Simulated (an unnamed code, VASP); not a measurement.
## SnS2: VASP beside the unnamed code

Wanted: the spread between two codes on one cell, functional and k mesh. The two relaxations start from unlike cells of this crystal (the structure described is the unnamed code's start), so only their ends are compared.

Method: plane waves, with VASP 6.6.1 beside it; BLYP with D3(BJ), in the unnamed code.

## (1) The starting structure

It takes space group P6_3mc (No. 186, hexagonal). Conventional cell: a = 3.676 Å, b = 3.676 Å, c = 12.339 Å, α = 90.00°, β = 90.00°, γ = 120.00°. Sn has 6 S at 2.58 Å nearest. Nearest to S lie 3 Sn at 2.58 Å. S has 3 Sn at 2.58 Å nearest. Farther neighbours and most contacts between anions are not listed.

Structure file:

```
Sn S
1.0
     3.67585    0.00000    0.00000
    -1.83792    3.18338    0.00000
     0.00000    0.00000   12.33895
Sn S
2 4
Direct
  0.33333 0.66667 0.62501
  0.66667 0.33333 0.12501
  0.66667 0.33333 0.74340
  0.33333 0.66667 0.24340
  0.00000 0.00000 0.00659
  0.00000 0.00000 0.50659
```

## (2) VASP: relaxation of cell and atoms, BLYP with D3(BJ)

The relaxed volume is the usual yardstick between codes: in a stiff, nearly cubic crystal its relative difference is about their pressure difference at one cell divided by the bulk modulus.

Lines of VASP's logs that name or quote its potential files are left out.

Input file INCAR:

```
SYSTEM = SnS2
PREC = Accurate
ENCUT = 500
EDIFF = 1E-07
NELM = 120
ISMEAR = 0
SIGMA = 0.02
LREAL = .FALSE.
ALGO = Normal
GGA = B5
ALDAX = 1
AGGAX = 1
AGGAC = 1
ALDAC = 0
IVDW = 12
VDW_S6 = 1
VDW_S8 = 2.6996
VDW_A1 = 0.4298
VDW_A2 = 4.2359
NBANDS = 32
LORBIT = 11
LWAVE = .FALSE.
LCHARG = .FALSE.
ISIF = 3
IBRION = 2
NSW = 80
EDIFFG = -0.005
LASPH = .TRUE.
GGA_COMPAT = .FALSE.
NELMIN = 4
EFERMI = MIDGAP
KPAR = 2
```

Input file POSCAR:

```
SnS2
1.0
    3.7074965188      0.0000000046      0.0000000000
   -1.8537477511      3.2107862879      0.0000000000
    0.0000000000      0.0000000000     11.2457499484
Sn S
2 4
Direct
    0.3333331903      0.6666665620      0.6252414079
    0.6666665377      0.3333334380      0.1252414485
    0.6666665377      0.3333334380      0.7566619668
    0.3333331903      0.6666665620      0.2566620073
    0.0000000000      0.0000000000      0.9930985804
    0.0000000000      0.0000000000      0.4930985399
```

Input file KPOINTS:

```
Automatic mesh
0
Gamma
9 9 2
0 0 0
```

PAW data sets: Sn_d and S (PBE family, release 64).

Run with:

```
$ mpirun -np 2 vasp_std
```

Numbers of over 12 decimals in the logs are rounded to 6 here.

The program printed:

```text
[banner, memory and clock lines left out]
running    2 mpi-ranks, on    1 nodes
 distrk:  each k-point on    1 cores,    2 groups
 distr:  one band on    1 cores,    1 groups

 POSCAR found type information on POSCAR SnS
 POSCAR found :  2 types and       6 ions
|                                                                             |
|               ----> ADVICE to this user running VASP <----                  |
|                                                                             |
|     You enforced a specific xc type in the INCAR file but a different       |
|     [... a line on the potential file left out ...]
|     I HOPE YOU KNOW WHAT YOU ARE DOING!                                     |
|                                                                             |

 LDA part: xc-table for (Slater(with rela. corr.)+VWN5), standard interpolation
 POSCAR, INCAR and KPOINTS ok, starting setup
 FFT: planning ... GRIDC
 FFT: planning ... GRID_SOFT
 FFT: planning ... GRID
 WAVECAR not read
 entering main loop
       N       E                     dE             d eps       ncg     rms          rms(c)
DAV:   1     0.529606730670E+03    0.52961E+03   -0.23690E+04  1576   0.195E+03
DAV:   2     0.602515969478E+02   -0.46936E+03   -0.45674E+03  1568   0.533E+02
DAV:   3    -0.194320936290E+02   -0.79684E+02   -0.77841E+02  1896   0.180E+02
DAV:   4    -0.236007770980E+02   -0.41687E+01   -0.41455E+01  1840   0.447E+01
DAV:   5    -0.237524032662E+02   -0.15163E+00   -0.15156E+00  2320   0.864E+00    0.111E+01
DAV:   6    -0.224536392115E+02    0.12988E+01   -0.30082E+00  2168   0.151E+01    0.845E+00
DAV:   7    -0.224344278156E+02    0.19211E-01   -0.79024E-01  2176   0.427E+00    0.306E+00
DAV:   8    -0.224335169724E+02    0.91084E-03   -0.64404E-02  2168   0.216E+00    0.106E+00
DAV:   9    -0.224343085289E+02   -0.79156E-03   -0.66158E-03  2088   0.557E-01    0.210E-01
DAV:  10    -0.224341900273E+02    0.11850E-03   -0.10473E-03  2128   0.228E-01    0.177E-01
DAV:  11    -0.224342453992E+02   -0.55372E-04   -0.15436E-04  1888   0.701E-02    0.492E-02
DAV:  12    -0.224342553233E+02   -0.99241E-05   -0.99916E-06  2072   0.218E-02    0.136E-02
DAV:  13    -0.224342576172E+02   -0.22939E-05   -0.77012E-06  2224   0.203E-02    0.378E-03
DAV:  14    -0.224342575096E+02    0.10765E-06   -0.13009E-06  1696   0.582E-03    0.219E-03
DAV:  15    -0.224342575602E+02   -0.50622E-07   -0.87342E-08  1320   0.180E-03
   1 F= -.26845555E+02 E0= -.26845555E+02  d E =-.268456E+02
 curvature:   0.00 expect dE= 0.000E+00 dE for cont linesearch  0.000E+00
 trial: gam= 0.00000 g(F)=  0.170E-05 g(S)=  0.120E-04 ort = 0.000E+00 (trialstep = 0.100E+01)
 search vector abs. value=  0.137E-04
 bond charge predicted
       N       E                     dE             d eps       ncg     rms          rms(c)
DAV:   1    -0.224325928817E+02    0.16646E-02   -0.18842E-03  2072   0.438E-01    0.457E-02
DAV:   2    -0.224325514922E+02    0.41390E-04   -0.15712E-04  2088   0.140E-01    0.228E-02
DAV:   3    -0.224325382781E+02    0.13214E-04   -0.42108E-05  2088   0.711E-02    0.666E-03
DAV:   4    -0.224325389589E+02   -0.68080E-06   -0.43105E-06  1896   0.156E-02    0.423E-03
DAV:   5    -0.224325394262E+02   -0.46724E-06   -0.34900E-07  1592   0.642E-03    0.125E-03
DAV:   6    -0.224325395979E+02   -0.17169E-06   -0.12096E-07  1256   0.322E-03    0.615E-04
DAV:   7    -0.224325396335E+02   -0.35637E-07   -0.28073E-08  1240   0.152E-03
   2 F= -.26845561E+02 E0= -.26845561E+02  d E =-.638852E-05
 trial-energy change:   -0.000006  1 .order   -0.000007   -0.000014   -0.000001
 step:   1.0750(harm=  1.0471)  dis= 0.00018  next Energy=   -26.845561 (dE=-0.641E-05)
 reached required accuracy - stopping structural energy minimisation
```

From OUTCAR (step 2):

```text
ion  position               nearest neighbor table
   1  0.333  0.667  0.625-   3 2.60   3 2.60   3 2.60   6 2.61   6 2.61   6 2.61
   2  0.667  0.333  0.125-   4 2.60   4 2.60   4 2.60   5 2.61   5 2.61   5 2.61
   3  0.667  0.333  0.757-   1 2.60   1 2.60   1 2.60
   4  0.333  0.667  0.257-   2 2.60   2 2.60   2 2.60
   5  0.000  0.000  0.993-   2 2.61   2 2.61   2 2.61
   6  0.000  0.000  0.493-   1 2.61   1 2.61   1 2.61

  LATTYP: Found a hexagonal cell.
 ALAT       =     3.7074965188
 C/A-ratio  =     3.0332462597

 Subroutine GETGRP returns: Found 12 space group operations
 (whereof  6 operations were pure point group operations)

The static configuration has the point symmetry C_3v.
 The point group associated with its full space group is C_6v.

 Found     24 irreducible k-points:

   k-points           NKPTS =     24   k-points in BZ     NKDIM =     24   number of bands    NBANDS=     32

   dimension x,y,z NGX =    28 NGY =   28 NGZ =   84
   dimension x,y,z NGXF=    56 NGYF=   56 NGZF=  168

   ENCUT  =  500.0 eV  36.75 Ry    6.06 a.u.   6.76  6.76 20.50*2*pi/ulx,y,z

   NELECT =      52.0000    total number of electrons

 k-points in reciprocal lattice and weights: Automatic mesh
   0.00000000  0.00000000  0.00000000       0.006
   0.11111111  0.00000000  0.00000000       0.037
   0.22222222  0.00000000  0.00000000       0.037
   0.33333333  0.00000000  0.00000000       0.037
   0.44444444  0.00000000  0.00000000       0.037
   0.11111111  0.11111111  0.00000000       0.037
   0.22222222  0.11111111  0.00000000       0.074
   0.33333333  0.11111111  0.00000000       0.074
   0.44444444  0.11111111  0.00000000       0.037
[...]
0.33333333  0.22222222  0.50000000       0.074
   0.33333333  0.33333333  0.50000000       0.012

 Edisp (eV)   -4.41130

 average (electrostatic) potential at core
       1-101.5134       2-101.5134       3 -85.1030       4 -85.1030       5 -85.1001
       6 -85.1001

 E-fermi :   5.9841

 k-point     1 :       0.0000    0.0000    0.0000
  band No.  band energies     occupation
    ...
     22       4.8009      2.00000
     23       4.8009      2.00000
     24       5.0574      2.00000
     25       5.0574      2.00000
     26       5.5655      2.00000
     27       6.8161      0.00000
     28       8.2635      0.00000
     29       8.8815      0.00000
     30       9.0665      0.00000
     31      10.3385      0.00000
    ...

 k-point     2 :       0.1111    0.0000    0.0000
  band No.  band energies     occupation
    ...
     22       4.4358      2.00000
     23       4.5704      2.00000
     24       4.8483      2.00000
     25       5.1688      2.00000
     26       5.5784      2.00000
     27       7.5208      0.00000
     28       8.0763      0.00000
     29       9.4615      0.00000
     30       9.5991      0.00000
     31      10.4272      0.00000
    ...

 k-point     3 :       0.2222    0.0000    0.0000
  band No.  band energies     occupation
    ...
     22       3.8627      2.00000
     23       4.0478      2.00000
     24       4.7577      2.00000
     25       5.2023      2.00000
     26       5.4429      2.00000
     27       7.4043      0.00000
     28       7.8981      0.00000
     29       9.8002      0.00000
     30      10.2368      0.00000
     31      11.0562      0.00000
    ...

 Edisp (eV)   -4.41302

  Total       0.01313     0.01313    -0.00589     0.00000    -0.00000     0.00000
  in kB       0.15715     0.15715    -0.07048     0.00000    -0.00000     0.00000
  external pressure =        0.08 kB  Pullay stress =        0.00 kB

  energy-cutoff  :      500.00
  volume of cell :      133.82
      direct lattice vectors                 reciprocal lattice vectors
     3.707399425  0.000000005  0.000000000     0.269730850  0.155729131 -0.000000000
    -1.853699204  3.210702202  0.000000000    -0.000000000  0.311458347  0.000000000
     0.000000000  0.000000000 11.242287403     0.000000000  0.000000000  0.088949870

 POSITION                                       TOTAL-FORCE (eV/Angst)
 -----------------------------------------------------------------------------------
      0.00000      2.14047      7.02931         0.000000     -0.000000     -0.000569
      1.85370      1.07023      1.40817        -0.000000      0.000000     -0.000569
      1.85370      1.07023      8.50651         0.000000     -0.000000      0.004263
      0.00000      2.14047      2.88537         0.000000      0.000000      0.004263
      3.70740      0.00000     11.16463        -0.000000      0.000000     -0.003693
      1.85370      3.21070      5.54349        -0.000000      0.000000     -0.003693
 -----------------------------------------------------------------------------------
    total drift:                                0.000727      0.000121     -0.001357

  FREE ENERGIE OF THE ION-ELECTRON SYSTEM (eV)
  ---------------------------------------------------
  free  energy   TOTEN  =       -26.8455609680 eV

  energy  without entropy=      -26.8455609680  energy(sigma->0) =      -26.84556097

 reached required accuracy - stopping structural energy minimisation

 total charge
# of ion       s       p       d       tot
------------------------------------------
    1        1.043   1.003  10.129  12.174
    2        1.043   1.003  10.129  12.174
    3        1.379   2.344   0.000   3.722
    4        1.379   2.344   0.000   3.722
    5        1.378   2.342   0.000   3.720
    6        1.378   2.342   0.000   3.720
--------------------------------------------------
tot          7.599  11.377  20.257  39.233

[... 3 further parts left out ...]
```

CONTCAR:

```
SnS2
   1.00000000000000
     3.7073994248732789    0.0000000045843881    0.0000000000000000
    -1.8536992041633669    3.2107022020912468    0.0000000000000000
     0.0000000000000000    0.0000000000000000   11.2422874029054398
  Sn              S
     2     4
Direct
     0.3333331903000030    0.6666665620000032    0.6252560554481095
     0.6666665377000029    0.3333334379999968    0.1252560960481093
     0.6666665377000029    0.3333334379999968    0.7566533645488757
     0.3333331903000030    0.6666665620000032    0.2566534050488736
     1.0000000000000000    0.0000000000000000    0.9930925351030185
     1.0000000000000000    1.0000000000000000    0.4930924946030135
```

(Part 1 of 2 ends here.)

[Lines on the potential files, build, host, timing and source positions are cut from VASP's logs without a mark.]

[Logs are printed without paths, hosts, clocks, repeated set-up lines and the standing remarks that a program may print on its own settings, such as how far it seeks lower states.]

[Hosts, paths, dates, database ids (printed as entryN), source tags and the programs' standing remarks are cut or masked in the printed files.]

[VASP runs that did not converge can be left out without a line of their own.]
